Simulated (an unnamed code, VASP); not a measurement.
# Cross-check of Cu2O (Cuprite) between VASP and the unnamed code, part 2 of 2

One calculation is typed for both programs; each brings its own data sets and cutoff. How far apart do they land?

VASP 6.6.1 and the unnamed code.

So far: The structure; VASP: relaxation of cell and atoms, PBEsol.

The database entry behind the starting cell differs from later determinations by our own check (0.1 to 0.3 % short, probably kX units), so it need not match the best structure at ambient conditions.

## 3. The unnamed code: relaxation of cell and atoms, PBEsol

Level of this step: the unnamed code beside VASP: Kohn-Sham DFT, plane waves, PBEsol (unnamed code).

The unnamed code runs on its default PAW (the set named soft_2) files.

The same cell, functional, mesh and smearing now go to the unnamed code, which takes its cutoff from its data sets.

input.yaml

```yaml
crystal:
  lattice:
    - [4.26, 0.0, 0.0]
    - [0.0, 4.26, 0.0]
    - [0.0, 0.0, 4.26]
  atoms:
    - { symbol: Cu, position: [0.25, 0.25, 0.25] }
    - { symbol: Cu, position: [0.25, 0.75, 0.75] }
    - { symbol: Cu, position: [0.75, 0.75, 0.25] }
    - { symbol: Cu, position: [0.75, 0.25, 0.75] }
    - { symbol: O, position: [0.0, 0.0, 0.0] }
    - { symbol: O, position: [0.5, 0.5, 0.5] }
hamiltonian:
  xc: pbesol
  pseudopotentials: { kind: paw }
kpoints:
  mp_grid: { grid: [5, 5, 5] }
scf:
  occupations: { method: fermi_dirac, width: 0.05 }
relax:
  f_tol: 0.01
  max_steps: 60
  cell: { stress_tol: 0.05 }
output:
  forces: true
  stress: true
```

Command:

```sh
dft run input.yaml --threads 4 --pin off --max-ram 9216MiB --backend cpu --events-out ev --progress --plain --runs-dir out
```

Numbers of over 12 decimals in the logs are rounded to 6 here.

Log:

```text
Engine: dft, aarch64-unknown-linux-gnu
Pseudopotentials: kind: paw
Pseudopotential: Cu, paw, valence charge 19, recommended cutoff 420 eV (normal), Cu.paw
Pseudopotential: O, paw, valence charge 6, recommended cutoff 420 eV (normal), O.paw
Functional definition: PBEsol
  exchange = pbesol_x
  correlation = pbesol_c
Crystal: 6 atoms, lattice volume = 77.309 Å³
Basis set: ecut = 420 eV, 1503 PW (Γ), exchange–correlation on 60×60×60 points (8 copies of the dense FFT grid, shifted against one another)
Bands: 53, of which v1, the nominal top of the filled ones, is band 44 counted from 1 (43 counted from 0)
Symmetry: 48 space group operations
Space group: Pn-3m (ITA 224), of the structure as read, at distance tolerance 4.3e-5 Å
k-points: 10 of 125
Non-local potential: Cu, projectors of the file, l = 0: 3, l = 1: 2, l = 2: 3, l = 3: 1
Non-local potential: O, projectors of the file, l = 0: 2, l = 1: 2, l = 2: 1
PAW form: soft (Blöchl's): semilocal exchange-correlation on the pseudo side does not see the compensation charge
PAW frozen core: Cu, regenerated for the run's functional, and the local potential with it (the file was generated under x = pbe(κ = 0.804, μ = 0.219515), c = pbe(β = 0.066725))
PAW frozen core: O, regenerated for the run's functional, and the local potential with it (the file was generated under x = pbe(κ = 0.804, μ = 0.219515), c = pbe(β = 0.066725))
PAW one-centre angular grid: Cu, 590 points (default); XC on 64 Gauss nodes
PAW one-centre angular grid: O, 110 points (default); XC on 64 Gauss nodes
Initial density: superposition of atomic densities (neutral atoms: chi_scale 0, normalization atom), corrected by the library's trained network
Initial wavefunctions: pseudopotential atomic-orbital guess
Functional: x = pbesol(κ = 0.804, μ = 0.123457), c = pbesol(β = 0.046)
SCF iter   1: F=—  HF=-27473.968906 eV  |F-HF|=—  |Δ(HF+E_count)|=         —  Δρ=1.97e-2  dr2=1.98e-1  ethr=1.77e-3  ⟨swp⟩=6.1  Hψ=1938  notcnv=0  defer=3
preconditioner: auto → Resta (q_TF=auto, 2.788 Å⁻¹)  ε∞=11.2  [insulator: Δε(μ)=0.493 eV  Ē_g=9.879 eV  σ=0.050 eV  W_gap=0.98  n_scr=26 (ndim 8)  ℏωp=31.6 eV  f_vac=0.023  D(μ)=0.01/eV (n_scr^D=0)  ε∞_Penn≈11.2]
SCF iter   2: F=—  HF=-27473.936382 eV  |F-HF|=—  |Δ(HF+E_count)|=   3.25e-2  Δρ=9.65e-3  dr2=3.72e-2  ethr=2.25e-4  ⟨swp⟩=2.1  Hψ=933  notcnv=0  defer=33
SCF iter   3: F=—  HF=-27473.922634 eV  |F-HF|=—  |Δ(HF+E_count)|=   1.37e-2  Δρ=3.96e-3  dr2=8.14e-3  ethr=4.23e-5  ⟨swp⟩=2.0  Hψ=881  notcnv=0  defer=33
SCF iter   4: F=—  HF=-27473.921342 eV  |F-HF|=—  |Δ(HF+E_count)|=   1.29e-3  Δρ=1.36e-3  dr2=1.24e-3  ethr=9.25e-6  ⟨swp⟩=1.9  Hψ=575  notcnv=0  defer=33
SCF iter   5: F=—  HF=-27473.921157 eV  |F-HF|=—  |Δ(HF+E_count)|=   1.85e-4  Δρ=3.80e-4  dr2=6.64e-5  ethr=1.41e-6  ⟨swp⟩=2.2  Hψ=680  notcnv=0  defer=33
SCF iter   6: F=—  HF=-27473.921053 eV  |F-HF|=—  |Δ(HF+E_count)|=   1.04e-4  Δρ=8.36e-5  dr2=4.72e-6  ethr=7.55e-8  ⟨swp⟩=2.0  Hψ=750  notcnv=0  defer=33
SCF iter   7: F=—  HF=-27473.921053 eV  |F-HF|=—  |Δ(HF+E_count)|=   7.90e-8  Δρ=3.92e-5  dr2=9.86e-7  ethr=5.36e-9  ⟨swp⟩=1.0  Hψ=497  notcnv=0  defer=33
SCF iter   8: F=-27473.921053 eV  HF=-27473.921053 eV  |F-HF|=1.74e-9  |Δ(HF+E_count)|=   1.10e-8  Δρ=2.75e-6  dr2=5.21e-9  ethr=1.14e-10  ⟨swp⟩=3.1  Hψ=1906  notcnv=0
SCF 1 converged in 8 iterations: F = -27473.921053 eV  dr2 = 5.21e-9
  greatest PAW one-centre occupation: 1.000 electrons in one spin orbital (limit 2), on the Cu atom at site 2 (counted from 0), in its partial waves of l = 0
relax step   1: F+E_penalty+E_count = -27473.92105260 eV  Δ(F+E_penalty+E_count) = +0.000e0 eV  max|allowed force component| = 4.626e-18 eV/Å  Δτ_max = 0.0000 Å  P = -3.221 GPa  Ω = 77.309 Å³  (8 SCF iters, dr2 threshold 1.00e-7 eV, accepted)
[...]
relax step   2: F+E_penalty+E_count = -27473.93801392 eV  Δ(F+E_penalty+E_count) = -1.696e-2 eV  max|allowed force component| = 5.513e-17 eV/Å  Δτ_max = 0.0000 Å  P = -1.715 GPa  Ω = 76.364 Å³  energy of the carried Pulay correction = +2.366e-3 eV  (6 SCF iters, dr2 threshold 6.00e-7 eV, accepted)
[...]
relax step   3: F+E_penalty+E_count = -27473.94609372 eV  Δ(F+E_penalty+E_count) = -8.080e-3 eV  max|allowed force component| = 1.966e-17 eV/Å  Δτ_max = 0.0000 Å  P = +0.081 GPa  Ω = 75.316 Å³  energy of the carried Pulay correction = +5.028e-3 eV  (6 SCF iters, dr2 threshold 6.00e-7 eV, accepted)
[...]
relax step   4: F+E_penalty+E_count = -27473.94598997 eV  Δ(F+E_penalty+E_count) = +1.038e-4 eV  max|allowed force component| = 4.626e-17 eV/Å  Δτ_max = 0.0000 Å  P = +0.001 GPa  Ω = 75.361 Å³  energy of the carried Pulay correction = +4.912e-3 eV  (6 SCF iters, dr2 threshold 1.63e-8 eV, accepted)
[...]
relax step   5: F+E_penalty+E_count = -27473.94137547 eV  Δ(F+E_penalty+E_count) = +4.615e-3 eV  max|allowed force component| = 4.742e-17 eV/Å  Δτ_max = 0.0000 Å  P = -0.080 GPa  Ω = 75.361 Å³  stress off target by 8.04e-2 GPa  SCF on the basis re-selected at this cell (its energy is not comparable with the rows above)  (7 SCF iters)
[...]
relax step   6: F+E_penalty+E_count = -27473.94150345 eV  Δ(F+E_penalty+E_count) = -1.280e-4 eV  max|allowed force component| = 4.703e-17 eV/Å  Δτ_max = 0.0000 Å  P = +0.000 GPa  Ω = 75.316 Å³  energy of the carried Pulay correction = +1.165e-4 eV  (6 SCF iters, dr2 threshold 1.62e-8 eV, accepted)
[...]
relax step   7: F+E_penalty+E_count = -27473.94106965 eV  Δ(F+E_penalty+E_count) = +4.338e-4 eV  max|allowed force component| = 4.356e-17 eV/Å  Δτ_max = 0.0000 Å  P = +0.000 GPa  Ω = 75.316 Å³  stress off target by 1.12e-4 GPa  SCF on the basis re-selected at this cell (its energy is not comparable with the rows above)  (5 SCF iters)
basis re-selected at this cell: Δ(F+E_penalty+E_count) = +4.338e-4 eV, ΔP = +0.000 GPa vs the last step (what re-selecting the basis moved, of the pressure what is left beyond the Pulay correction that the steps carried, after the strain that the cell walked since its last selection, with what the two solves' SCF thresholds leave and, on support functions, any second-order correction that the steps lacked; it is no m [...]
SCF converged after 5 iterations
Free energy (F): -27473.941070 eV
Harris-Foulkes:  -27473.941070 eV  (|F-HF|=3.64e-12)
Internal energy: -27473.940978 eV  (E = F + TS)
E sigma→0 (E₀):  -27473.941024 eV
Entropy (-TS):   -0.000092 eV (-0.015 meV/atom)
Fermi energy:    11.610450 eV
--- Per-component energies (eV) ---
  E_band       = -1808.064104
  E_kinetic    = 1545.071069
  E_local      = -19550.432875  (includes V_loc(G=0)·N_el)
  E_nonlocal   = 1683.087612
  E_hartree    = 8522.410505
  E_xc         = -494.734196
  E_vxc        = -639.253644  (∫ρ·V_xc dr)
  E_paw        = -6822.859495  (= ΣΔE_a)
  E_vpaw       = -1891.363416  (= ΣTr[D̂ρ^β])
  E_aug_tail   = 0.005716  (compensation charges beyond the density's cutoff)
  E_ewald      = -12357.384698
  E_core_change = 0.895385  (= ΣΔE_core)
  E_smearing   = -0.000092  (= −TS)
  E_closure    = -0.000000  (closes the sum)
  Σ components = -27473.941070   (vs F -27473.941070, Δ=0.00e0)
--- Forces (eV/Å), atoms counted from 1 ---
  atom   1  Cu     0.00000000    -0.00000000    -0.00000000
  atom   2  Cu     0.00000000     0.00000000    -0.00000000
  atom   3  Cu    -0.00000000    -0.00000000    -0.00000000
  atom   4  Cu     0.00000000     0.00000000    -0.00000000
  atom   5  O     -0.00000000    -0.00000000    -0.00000000
  atom   6  O      0.00000000     0.00000000     0.00000000
  max |Σ_I F_I| component: 6.94e-18 eV/Å
--- Stress (GPa, compression-positive) ---
        0.000112      -0.000000      -0.000000
       -0.000000       0.000112      -0.000000
       -0.000000      -0.000000       0.000112
  P = ⅓ Tr σ = 0.0001 GPa (0.001 kbar)
--- Relaxed structure (5 steps of the walk, 5 accepted, 2 SCFs on fresh bases) ---
  F+E_penalty+E_count = -27473.94106965 eV   max|allowed force component| = 4.356e-17 eV/Å   (the final SCF, on the basis selected at the relaxed cell)
  cell:  # Å, volume = 75.3156 Å³
    - [4.223070, 0, 0]
    - [0, 4.223070, 0]
    - [0, 0, 4.223070]
  atoms:
    - { symbol: Cu, position: [0.250000, 0.250000, 0.250000] }
    - { symbol: Cu, position: [0.250000, 0.75, 0.75] }
    - { symbol: Cu, position: [0.75, 0.75, 0.250000] }
    - { symbol: Cu, position: [0.75, 0.250000, 0.75] }
    - { symbol: O, position: [0, 0, 0] }
    - { symbol: O, position: [0.500000, 0.500000, 0.500000] }
```

Run time: 5 s. Hardware: 4 threads of Arm Neoverse V1, shared host; peak memory 0.43 GiB; 17 s of CPU time.

## 4. Comparison

Known differences besides the potentials themselves: both relaxations stop at a tolerance, which leaves soft axes loose, and VASP keeps its plane-wave basis; the data sets hold 88 valence electrons in the unnamed code (default PAW (the set named soft_2) files) and 56 in VASP; the cutoff is 420 eV in the unnamed code and 560 eV in VASP; the unnamed code makes its cores anew for this functional, VASP keeps those of its PBE data sets; the unnamed code adds a Pulay correction to the stress that steers its cell, VASP none. Total energies have different zeros and are not compared.

The two programs side by side:

```
                                         quantity  unnamed  VASP  difference
                                      volume (Å³)   75.32  75.83     -0.68 %
edge a after relaxation, in the typed setting (Å)   4.223  4.233     -0.23 %
```

The walks stopped with 0.00 GPa left in the unnamed code and 0.04 GPa in VASP; each walk ends within a tolerance, so the volume difference is uncertain by about these residues over the bulk modulus, most in soft cells.

## 5. VASP: relaxation of cell and atoms, r2SCAN

The relaxed volume is the usual yardstick between codes: its relative difference is about their pressure difference at one cell divided by the bulk modulus.

INCAR

```
SYSTEM = Cu2O
PREC = Accurate
ENCUT = 560
EDIFF = 1E-06
NELM = 100
ISMEAR = -1
SIGMA = 0.05
LREAL = .FALSE.
ALGO = Normal
METAGGA = R2SCAN
LASPH = .TRUE.
NBANDS = 34
LORBIT = 11
LWAVE = .FALSE.
LCHARG = .FALSE.
KPAR = 4
IBRION = 2
NSW = 60
ISIF = 3
EDIFFG = -0.01
```

POSCAR

```
Cu2O
1.0
    4.2600000000      0.0000000000      0.0000000000
    0.0000000000      4.2600000000      0.0000000000
    0.0000000000      0.0000000000      4.2600000000
Cu O
4 2
Direct
    0.2500000000      0.2500000000      0.2500000000
    0.2500000000      0.7500000000      0.7500000000
    0.7500000000      0.7500000000      0.2500000000
    0.7500000000      0.2500000000      0.7500000000
    0.0000000000      0.0000000000      0.0000000000
    0.5000000000      0.5000000000      0.5000000000
```

KPOINTS

```
Automatic mesh
0
Gamma
5 5 5
0 0 0
```

The projector-augmented-wave data sets are Cu and O (PBE family, release 64).

Command:

```sh
mpirun -np 4 vasp_std
```

Log:

```text
[banner, memory and clock lines left out]
running    4 mpi-ranks, on    1 nodes
[...]
[... a notice as in an earlier step ...]

 LDA part: xc-table for (None), standard interpolation
 POSCAR, INCAR and KPOINTS ok, starting setup
[...]
entering main loop
       N       E                     dE             d eps       ncg     rms          rms(c)
DAV:   1     0.516447528521E+03    0.51645E+03   -0.27494E+04   680   0.284E+03
DAV:   2     0.244924493470E+02   -0.49196E+03   -0.47735E+03   680   0.501E+02
DAV:   3    -0.691989052098E+02   -0.93691E+02   -0.90147E+02   960   0.241E+02
DAV:   4    -0.757111228423E+02   -0.65122E+01   -0.64273E+01  1048   0.690E+01
[...]
DAV:  14    -0.582106540203E+02    0.13144E-04   -0.54750E-05   986   0.161E-01    0.465E-03
DAV:  15    -0.582106535339E+02    0.48639E-06   -0.13305E-05   858   0.237E-02    0.311E-03
DAV:  16    -0.582106532714E+02    0.26253E-06   -0.25242E-07   398   0.965E-03
   1 F= -.58210653E+02 E0= -.58210645E+02  d E =-.582107E+02
[...]
N       E                     dE             d eps       ncg     rms          rms(c)
DAV:   1    -0.582148773101E+02   -0.42238E-02   -0.66254E-02   790   0.431E+00    0.519E-01
DAV:   2    -0.582120393870E+02    0.28379E-02   -0.37285E-02   814   0.360E+00    0.208E-01
DAV:   3    -0.582107925289E+02    0.12469E-02   -0.66059E-03   812   0.176E+00    0.840E-02
DAV:   4    -0.582107721687E+02    0.20360E-04   -0.18888E-04  1008   0.196E-01    0.394E-02
DAV:   5    -0.582107679446E+02    0.42241E-05   -0.14912E-04  1216   0.170E-01    0.308E-02
DAV:   6    -0.582107478497E+02    0.20095E-04   -0.58554E-05   990   0.789E-02    0.711E-03
DAV:   7    -0.582107474529E+02    0.39676E-06   -0.82543E-06   740   0.191E-02
   2 F= -.58210747E+02 E0= -.58210740E+02  d E =-.941816E-04
 trial-energy change:   -0.000094  1 .order   -0.000088   -0.000160   -0.000015
 step:   1.0814(harm=  1.1053)  dis= 0.00000  next Energy=   -58.210748 (dE=-0.948E-04)
 reached required accuracy - stopping structural energy minimisation
```

OUTCAR, selected parts (step 5):

```text
  Total       -0.0077568     -0.0077568     -0.0077568     -0.0000000      0.0000000      0.0000000
  in kB       -0.1610705     -0.1610705     -0.1610705     -0.0000000      0.0000000      0.0000000
  external PRESSURE =      -0.1610705 kB  Pullay stress =       0.0000000 kB

 POSITION                                       TOTAL-FORCE (eV/Angst)
 -----------------------------------------------------------------------------------
      1.06430      1.06430      1.06430        -0.000000      0.000000     -0.000000
      1.06430      3.19291      3.19291         0.000000     -0.000000      0.000000
      3.19291      3.19291      1.06430        -0.000000      0.000000      0.000000
      3.19291      1.06430      3.19291         0.000000      0.000000     -0.000000
      4.25721      4.25721      0.00000         0.000000     -0.000000      0.000000
      2.12861      2.12861      2.12861        -0.000000      0.000000     -0.000000
 -----------------------------------------------------------------------------------
    total drift:                                0.000000      0.000000      0.000000

  FREE ENERGIE OF THE ION-ELECTRON SYSTEM (eV)
  ---------------------------------------------------
  free  energy   TOTEN  =       -58.2107474529 eV

  energy  without entropy=      -58.2107323814  energy(sigma->0) =      -58.21073992

[... 2 parts as in an earlier step ...]

[... 2 further parts left out ...]
[key lines of the parts left out:]
E-fermi :   5.0440
```

## 6. The unnamed code: relaxation of cell and atoms, r2SCAN

The same cell, functional, mesh and smearing now go to the unnamed code, which takes its cutoff from its data sets.

Edit input.yaml of step 3 so:

```diff
@@ -13,3 +13,3 @@
 hamiltonian:
-  xc: pbesol
+  xc: r2scan
   pseudopotentials: { kind: paw }
@@ -26 +26,5 @@
   stress: true
+  write_density: true
+  write_potential: true
+  elf: true
+  volumetric_format: npy
```

Command:

```sh
dft run input.yaml --threads 4 --pin off --max-ram 9216MiB --backend cpu --events-out ev --progress --plain --runs-dir out
```

Log:

```text
[...]
Crystal: 6 atoms, lattice volume = 77.309 Å³
Basis set: ecut = 500 eV, 1935 PW (Γ), exchange–correlation on 128×128×128 points (64 copies of the dense FFT grid, shifted against one another)
Bands: 53, of which v1, the nominal top of the filled ones, is band 44 counted from 1 (43 counted from 0)
Symmetry: 48 space group operations
[...]
k-points: 10 of 125
[...]
--- Relaxed structure (3 steps of the walk, 3 accepted, 1 SCFs on fresh bases) ---
[...]
cell:  # Å, volume = 76.5549 Å³
    - [4.246107, 0, 0.0]
    - [0, 4.246107, 0]
    - [0, 0, 4.246107]
  atoms:
    - { symbol: Cu, position: [0.25, 0.25, 0.25] }
    - { symbol: Cu, position: [0.25, 0.75, 0.75] }
    - { symbol: Cu, position: [0.75, 0.75, 0.25] }
    - { symbol: Cu, position: [0.75, 0.25, 0.75] }
    - { symbol: O, position: [0, 0, 0] }
    - { symbol: O, position: [0.5, 0.5, 0.5] }
[key lines of the parts left out:]
SCF converged after 6 iterations
Free energy (F): -27659.839083 eV
Fermi energy:    11.413493 eV
P = ⅓ Tr σ = 0.0090 GPa (0.090 kbar)
```

Wall time 7.4 s (4 threads); peak memory 0.57 GiB; 28 s of CPU time.

## 7. Differences

What differs besides the data sets and the points named for the pairs above, as far as they apply: VASP keeps PBE cores, the unnamed code makes them for the functional; the cutoff is 500 eV in the unnamed code and 560 eV in VASP. Total energies have different zeros and are not compared.

Compared:

```
                                         quantity  unnamed  VASP  difference
                                      volume (Å³)   76.55  77.16     -0.78 %
edge a after relaxation, in the typed setting (Å)   4.246  4.257     -0.26 %
```

The walks stopped with 0.01 GPa left in the unnamed code and -0.02 GPa in VASP; each walk ends within a tolerance, so the volume difference is uncertain by about these residues over the bulk modulus, most in soft cells.

## 8. What came out

| Quantity | Value |
| --- | --- |
| difference in volume (relaxation of cell and atoms, PBEsol) | -0.68 % |
| difference in volume (relaxation of cell and atoms, r2SCAN) | -0.78 % |

**Reading.** The difference in volume is -0.78 % (relaxation of cell and atoms, r2SCAN), within the 1.2 % picked in this series as the mark of a large difference, as far as the stopping tolerances let one tell. Such differences can come from data sets, numerical settings and the points named under the comparisons, not from the functional's error against experiment.

[Lines on the potential files, build, host, timing and source positions are cut from VASP's logs without a mark.]

[Logs are printed without paths, hosts, clocks, repeated set-up lines and the standing remarks that a program may print on its own settings, such as how far it seeks lower states.]

[Hosts, paths, dates, database ids (printed as entryN), source tags and the programs' standing remarks are cut or masked in the printed files.]
